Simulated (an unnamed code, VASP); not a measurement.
# TiSi2 in two plane-wave programs, part 2 of 2

Aim: how closely do two programs agree when they are given the same cell, functional and k mesh? Of the first pair: The structure shown is the end of the unnamed-code relaxation below.

VASP 6.6.1 and the unnamed code.

So far. Step 3 (VASP: single point, LDA, cell relaxed in part, pair 1): The run ends at a pressure of 3.07 GPa, with forces up to 0.0074 eV/Å.

### 5. The unnamed code: relaxation of cell and atoms, LDA

Level of this step: the unnamed code beside VASP: Kohn-Sham DFT, plane waves, LDA (unnamed code).

The relaxed volume is the usual yardstick between codes: in a stiff, nearly cubic crystal its relative difference is about their pressure difference at one cell divided by the bulk modulus. Its start cell is another than that of the pair before, and may be another structure of the material.

The cell is taken from a series of runs on this material, whose earlier steps may have relaxed, scaled, displaced or heated it; both programs get it as it stands.

The input, input.yaml:

```yaml
crystal:
  lattice:
    - [1.743637189, -6.6302782555, 0.0]
    - [1.743637189, 6.6302782555, 0.0]
    - [0.0, 0.0, 3.5305754655]
  atoms:
    - { symbol: Si, position: [0.5597723297, 0.4402276703, 0.75] }
    - { symbol: Si, position: [0.4402276703, 0.5597723297, 0.25] }
    - { symbol: Si, position: [0.2496696167, 0.7503303833, 0.75] }
    - { symbol: Si, position: [0.7503303833, 0.2496696167, 0.25] }
    - { symbol: Ti, position: [0.8974726626, 0.1025273374, 0.75] }
    - { symbol: Ti, position: [0.1025273374, 0.8974726626, 0.25] }
kpoints:
  mp_grid: { grid: [12, 12, 12] }
hamiltonian:
  xc: lda
  pseudopotentials: { kind: paw, paw: { folder: soft_1 }, xc_functional: pbe }
scf:
  occupations: { method: methfessel_paxton, width: 0.2 }
output:
  forces: true
  stress: true
  eigenvalues: true
  write_density: true
  write_potential: true
  elf: true
  volumetric_format: npy
relax:
  adjacent_minimum: "off"
  f_tol: 0.001
  max_steps: 60
  cell: { stress_tol: 0.01 }
```

The run is started by

```console
$ dft run input.yaml --threads 4 --pin off --max-ram 16384MiB --backend cpu --events-out ev --progress --plain --runs-dir out
```

Numbers of over 12 decimals in the logs are rounded to 6 here.

The program printed:

```text
[...]
Crystal: 6 atoms, lattice volume = 81.633 Å³
Basis set: ecut = 420 eV, 1585 PW (Γ)
Bands: 26, of which v1, the nominal top of the filled ones, is band 20 counted from 1 (19 counted from 0)
Symmetry: 8 space group operations
[...]
k-points: 301 of 1728
[...]
cell:  # Å, volume = 81.6124 Å³
    - [1.742968, -6.629394, 0]
    - [1.742968, 6.629394, 0]
    - [0, 0, 3.531529]
  atoms:
    - { symbol: Si, position: [0.559840, 0.440160, 0.75] }
    - { symbol: Si, position: [0.440160, 0.559840, 0.25] }
    - { symbol: Si, position: [0.249594, 0.750406, 0.75] }
    - { symbol: Si, position: [0.750406, 0.249594, 0.25] }
    - { symbol: Ti, position: [0.897500, 0.102500, 0.75] }
    - { symbol: Ti, position: [0.102500, 0.897500, 0.25] }
[key lines of the parts left out:]
SCF converged after 4 iterations
Free energy (F): -7339.293585 eV
Fermi energy:    13.282068 eV
P = ⅓ Tr σ = -0.0012 GPa (-0.012 kbar)
```

It took 48 s on 4 threads of Intel Xeon Platinum 8259CL at 2.50GHz (Skylake/Cascade Lake), shared host; peak memory 0.86 GiB.

### 6. VASP: relaxation of cell and atoms, LDA

The same cell, functional (in two slightly different forms), mesh and smearing now go to VASP, with its own data sets.

The input, INCAR:

```
SYSTEM = TiSi2
PREC = Accurate
ENCUT = 500
EDIFF = 1E-07
NELM = 120
ISMEAR = 1
SIGMA = 0.2
LREAL = .FALSE.
ALGO = Normal
GGA = PW92
NBANDS = 26
LASPH = .TRUE.
LORBIT = 11
LWAVE = .FALSE.
LCHARG = .FALSE.
ISIF = 3
IBRION = 2
NSW = 80
EDIFFG = -0.005
GGA_COMPAT = .FALSE.
NELMIN = 4
KPAR = 2
```

The input, POSCAR:

```
TiSi2
1.0
    1.7436370000     -6.6302780000      0.0000000000
    1.7436370000      6.6302780000      0.0000000000
    0.0000000000      0.0000000000      3.5305750000
Si Ti
4 2
Direct
    0.5597723052      0.4402276948      0.7500001416
    0.4402276948      0.5597723052      0.2500001416
    0.2496696217      0.7503303783      0.7500001416
    0.7503303783      0.2496696217      0.2500001416
    0.8974727002      0.1025272998      0.7500001416
    0.1025272998      0.8974727002      0.2500001416
```

The input, KPOINTS:

```
Automatic mesh
0
Gamma
12 12 12
0 0 0
```

Potentials, in the order of the species: Si and Ti_sv (LDA family, release 64).

The run is started by

```console
$ mpirun -np 2 vasp_std
```

The program printed:

```text
[banner, memory and clock lines left out]
running    2 mpi-ranks, on    1 nodes
[...]
[... a notice as in an earlier step ...]

 LDA part: xc-table for (Slater(with rela. corr.)+PW92), standard interpolation
 POSCAR, INCAR and KPOINTS ok, starting setup
[...]
entering main loop
       N       E                     dE             d eps       ncg     rms          rms(c)
DAV:   1     0.379295952800E+03    0.37930E+03   -0.18884E+04 15660   0.159E+03
DAV:   2    -0.547628734089E+00   -0.37984E+03   -0.37337E+03 15680   0.459E+02
DAV:   3    -0.452238873017E+02   -0.44676E+02   -0.44022E+02 27144   0.128E+02
DAV:   4    -0.484040107136E+02   -0.31801E+01   -0.31645E+01 21816   0.320E+01
[...]
DAV:  12    -0.449747219034E+02    0.38014E-05   -0.15882E-04 23720   0.928E-02    0.963E-03
DAV:  13    -0.449747206699E+02    0.12336E-05   -0.99845E-06 21644   0.272E-02    0.344E-03
DAV:  14    -0.449747206963E+02   -0.26429E-07   -0.95150E-07 21820   0.691E-03
   1 F= -.44974721E+02 E0= -.44974629E+02  d E =-.449747E+02
[... from here on, the cycles between the ionic steps are left out ...]
   2 F= -.44974735E+02 E0= -.44974642E+02  d E =-.141304E-04
   3 F= -.44974739E+02 E0= -.44974647E+02  d E =-.182766E-04
   4 F= -.44974743E+02 E0= -.44974648E+02  d E =-.415480E-05
 trial-energy change:   -0.000004  1 .order   -0.000006   -0.000010   -0.000002
 step:   1.1227(harm=  1.1227)  dis= 0.00038  next Energy=   -44.974745 (dE=-0.622E-05)
 reached required accuracy - stopping structural energy minimisation
```

From OUTCAR (step 6):

```text
  Total        0.0052086     -0.0046022      0.0008974      0.0000000      0.0000000      0.0000000
  in kB        0.1022047     -0.0903071      0.0176094      0.0000000      0.0000000      0.0000000
  external PRESSURE =       0.0098357 kB  Pullay stress =       0.0000000 kB

 POSITION                                       TOTAL-FORCE (eV/Angst)
 -----------------------------------------------------------------------------------
      1.74316     -0.79291      2.64904         0.000000      0.000885      0.000000
      1.74316      0.79291      0.88301         0.000000     -0.000885      0.000000
      1.74316      3.32030      2.64904         0.000000      0.004031      0.000000
      1.74316     -3.32030      0.88301         0.000000     -0.004031      0.000000
      1.74316     -5.27139      2.64904         0.000000      0.000593      0.000000
      1.74316      5.27139      0.88301         0.000000     -0.000593      0.000000
 -----------------------------------------------------------------------------------
    total drift:                                0.000000     -0.000000     -0.000909

  FREE ENERGIE OF THE ION-ELECTRON SYSTEM (eV)
  ---------------------------------------------------
  free  energy   TOTEN  =       -44.9747431277 eV

  energy  without entropy=      -44.9744581342  energy(sigma->0) =      -44.97464813

 reached required accuracy - stopping structural energy minimisation

[... 1 part as in an earlier step ...]

[... 2 further parts left out ...]
[key lines of the parts left out:]
E-fermi :  10.9550
```

The run keeps the 8 symmetry operations of its start, so it cannot find a distortion of lower symmetry.

### 7. Comparison

What differs besides the data sets and the points named for the pairs above, as far as they apply: the unnamed code adds a Pulay correction to the stress that steers its cell, VASP none. Total energies have different zeros and are not compared.

Compared:

| quantity | unnamed code | VASP | difference |
| --- | --- | --- | --- |
| volume (Å³) | 81.61 | 81.65 | -0.05 % |
| edge a after relaxation, in the typed setting (Å) | 6.855 | 6.856 | -0.02 % |
| edge c after relaxation, in the typed setting (Å) | 3.531 | 3.532 | -0.02 % |

### 8. The unnamed code: relaxation, LDA

The two programs are compared at the cell with which this relaxation starts, whose forces are those of its first step.

The structure compared here is the start of the unnamed-code relaxation; VASP solves that cell, so the two are compared at the walk's first step.

input.yaml, the sections that differ from step 5:

```yaml
crystal:
  lattice:
    - [1.7483226231, -6.5119304956, 0.0]
    - [1.7483226231, 6.5119304956, 0.0]
    - [0.0, 0.0, 3.5483781127]
  atoms:
    - { symbol: Si, position: [0.5625163664, 0.4374836336, 0.75] }
    - { symbol: Si, position: [0.4374836336, 0.5625163664, 0.25] }
    - { symbol: Si, position: [0.2493030201, 0.7506969799, 0.75] }
    - { symbol: Si, position: [0.7506969799, 0.2493030201, 0.25] }
    - { symbol: Ti, position: [0.8993918606, 0.1006081394, 0.75] }
    - { symbol: Ti, position: [0.1006081394, 0.8993918606, 0.25] }
output:
  forces: true
  stress: true
  eigenvalues: true
relax:
  adjacent_minimum: "off"
  f_tol: 0.001
  max_steps: 60
  cell: { stress_tol: 0.01, fix: [volume] }
# kpoints, hamiltonian, scf: as in step 5
```

The run is started by

```console
$ dft run input.yaml --threads 4 --pin off --max-ram 16384MiB --backend cpu --events-out ev --progress --plain --runs-dir out
```

The program printed:

```text
[...]
Crystal: 6 atoms, lattice volume = 80.796 Å³
Basis set: ecut = 420 eV, 1595 PW (Γ)
Bands: 26, of which v1, the nominal top of the filled ones, is band 20 counted from 1 (19 counted from 0)
Symmetry: 8 space group operations
[...]
k-points: 301 of 1728
[...]
cell:  # Å, volume = 80.7963 Å³
    - [1.738224, -6.596989, 0]
    - [1.738224, 6.596989, 0]
    - [0, 0, 3.522976]
  atoms:
    - { symbol: Si, position: [0.560091, 0.439909, 0.750000] }
    - { symbol: Si, position: [0.439909, 0.560091, 0.250000] }
    - { symbol: Si, position: [0.249556, 0.750444, 0.750000] }
    - { symbol: Si, position: [0.750444, 0.249556, 0.250000] }
    - { symbol: Ti, position: [0.897705, 0.102295, 0.750000] }
    - { symbol: Ti, position: [0.102295, 0.897705, 0.250000] }
[key lines of the parts left out:]
SCF converged after 5 iterations
Free energy (F): -7339.289868 eV
Fermi energy:    13.441019 eV
P = ⅓ Tr σ = 1.4732 GPa (14.732 kbar)
```

It took 83 s on 4 threads of Intel Xeon Platinum 8259CL at 2.50GHz (Skylake/Cascade Lake), shared host; peak memory 0.81 GiB.

### 9. VASP: single point, LDA, start cell, pair 3

The same cell, functional (in two slightly different forms), mesh and smearing now go to VASP, with its own data sets.

The input, INCAR:

```
SYSTEM = TiSi2
PREC = Accurate
ENCUT = 400
EDIFF = 1E-06
NELM = 120
ISMEAR = 1
SIGMA = 0.2
LREAL = .FALSE.
ALGO = Normal
GGA = PW92
NBANDS = 26
LASPH = .TRUE.
LORBIT = 11
LWAVE = .FALSE.
LCHARG = .FALSE.
ISIF = 2
GGA_COMPAT = .FALSE.
KPAR = 2
```

The input, POSCAR:

```
TiSi2
1.0
    1.7483230000     -6.5119300000      0.0000000000
    1.7483230000      6.5119300000      0.0000000000
    0.0000000000      0.0000000000      3.5483780000
Si Ti
4 2
Direct
    0.5625163354      0.4374836646      0.7500001409
    0.4374836646      0.5625163354      0.2500001409
    0.2493029716      0.7506970284      0.7500001409
    0.7506970284      0.2493029716      0.2500001409
    0.8993918854      0.1006081146      0.7500001409
    0.1006081146      0.8993918854      0.2500001409
```

KPOINTS is that of step 6.

The run is started by

```console
$ mpirun -np 2 vasp_std
```

The program printed:

```text
[... set-up lines as in an earlier step ...]
 entering main loop
       N       E                     dE             d eps       ncg     rms          rms(c)
DAV:   1     0.345031695587E+03    0.34503E+03   -0.16673E+04 15684   0.137E+03
DAV:   2    -0.386312653660E+01   -0.34889E+03   -0.34265E+03 15760   0.419E+02
DAV:   3    -0.454871821646E+02   -0.41624E+02   -0.41086E+02 27676   0.121E+02
DAV:   4    -0.482707246778E+02   -0.27835E+01   -0.27707E+01 21082   0.291E+01
[...]
DAV:  11    -0.449392691127E+02    0.26118E-04   -0.12543E-03 21270   0.260E-01    0.277E-02
DAV:  12    -0.449392635508E+02    0.55620E-05   -0.10255E-04 22152   0.726E-02    0.728E-03
DAV:  13    -0.449392629831E+02    0.56765E-06   -0.43488E-06 18464   0.183E-02
   1 F= -.44939263E+02 E0= -.44939413E+02  d E =0.450182E-03
```

OUTCAR, selected parts (step 9):

```text
  Total        0.0310864      1.0844227     -0.6595757      0.0000000     -0.0000000      0.0000000
  in kB        0.6164382     21.5039335    -13.0792835      0.0000000     -0.0000000      0.0000000
  external PRESSURE =       3.0136961 kB  Pullay stress =       0.0000000 kB

 POSITION                                       TOTAL-FORCE (eV/Angst)
 -----------------------------------------------------------------------------------
      1.74832     -0.81420      2.66128         0.000000      0.303808      0.000000
      1.74832      0.81420      0.88709         0.000000     -0.303808      0.000000
      1.74832      3.26504      2.66128         0.000000     -0.021947      0.000000
      1.74832     -3.26504      0.88709         0.000000      0.021947      0.000000
      1.74832     -5.20162      2.66128         0.000000      0.236331      0.000000
      1.74832      5.20162      0.88709         0.000000     -0.236331      0.000000
 -----------------------------------------------------------------------------------
    total drift:                                0.000000     -0.000000     -0.000905

  FREE ENERGIE OF THE ION-ELECTRON SYSTEM (eV)
  ---------------------------------------------------
  free  energy   TOTEN  =       -44.9392629831 eV

  energy  without entropy=      -44.9397131654  energy(sigma->0) =      -44.93941304

[... 1 part as in an earlier step ...]

[... 2 further parts left out ...]
[key lines of the parts left out:]
E-fermi :  11.1293
```

The run ends at a pressure of 0.30 GPa, with forces up to 0.30 eV/Å.

### 10. Differences

What differs besides the data sets and the points named for the pairs above, as far as they apply: the cutoff is 420 eV in the unnamed code and 400 eV in VASP. Total energies have different zeros and are not compared.

Forces (eV/Å; atoms numbered as in POSCAR):

| atom | unnamed code x, y, z | VASP x, y, z |
| --- | --- | --- |
| Si1 | 0.000, 0.297, 0.000 | 0.000, 0.304, 0.000 |
| Si2 | 0.000, -0.297, 0.000 | 0.000, -0.304, 0.000 |
| Si3 | 0.000, -0.022, 0.000 | 0.000, -0.022, 0.000 |
| Si4 | 0.000, 0.022, 0.000 | 0.000, 0.022, 0.000 |
| Ti5 | 0.000, 0.234, 0.000 | 0.000, 0.236, 0.000 |
| Ti6 | 0.000, -0.234, 0.000 | 0.000, -0.236, 0.000 |

The forces differ by 2.5 meV/Å r.m.s., which is 2.0 % of the r.m.s. force of 0.129 eV/Å (both taken over all components).

### 11. Summary of results

- difference in pressure (single point, LDA, cell relaxed in part, pair 1): -0.039 GPa
- difference in volume (relaxation of cell and atoms, LDA): -0.046 %
- r.m.s. force difference (single point, LDA, start cell, pair 3): 2.5 meV/Å

What this shows: The r.m.s. force difference is 2.5 meV/Å (single point, LDA, start cell, pair 3), within the 12 meV/Å picked in this series as the mark of a large difference. 4 further pairs of this series are not shown here. How closely two codes agree says nothing of how well the functional describes the real material.

[Lines on the potential files, build, host, timing and source positions are cut from VASP's logs without a mark.]

[Logs are printed without paths, hosts, clocks, repeated set-up lines and the standing remarks that a program may print on its own settings, such as how far it seeks lower states.]

[Hosts, paths, dates, database ids (printed as entryN), source tags and the programs' standing remarks are cut or masked in the printed files.]

[VASP runs that did not converge can be left out without a line of their own.]
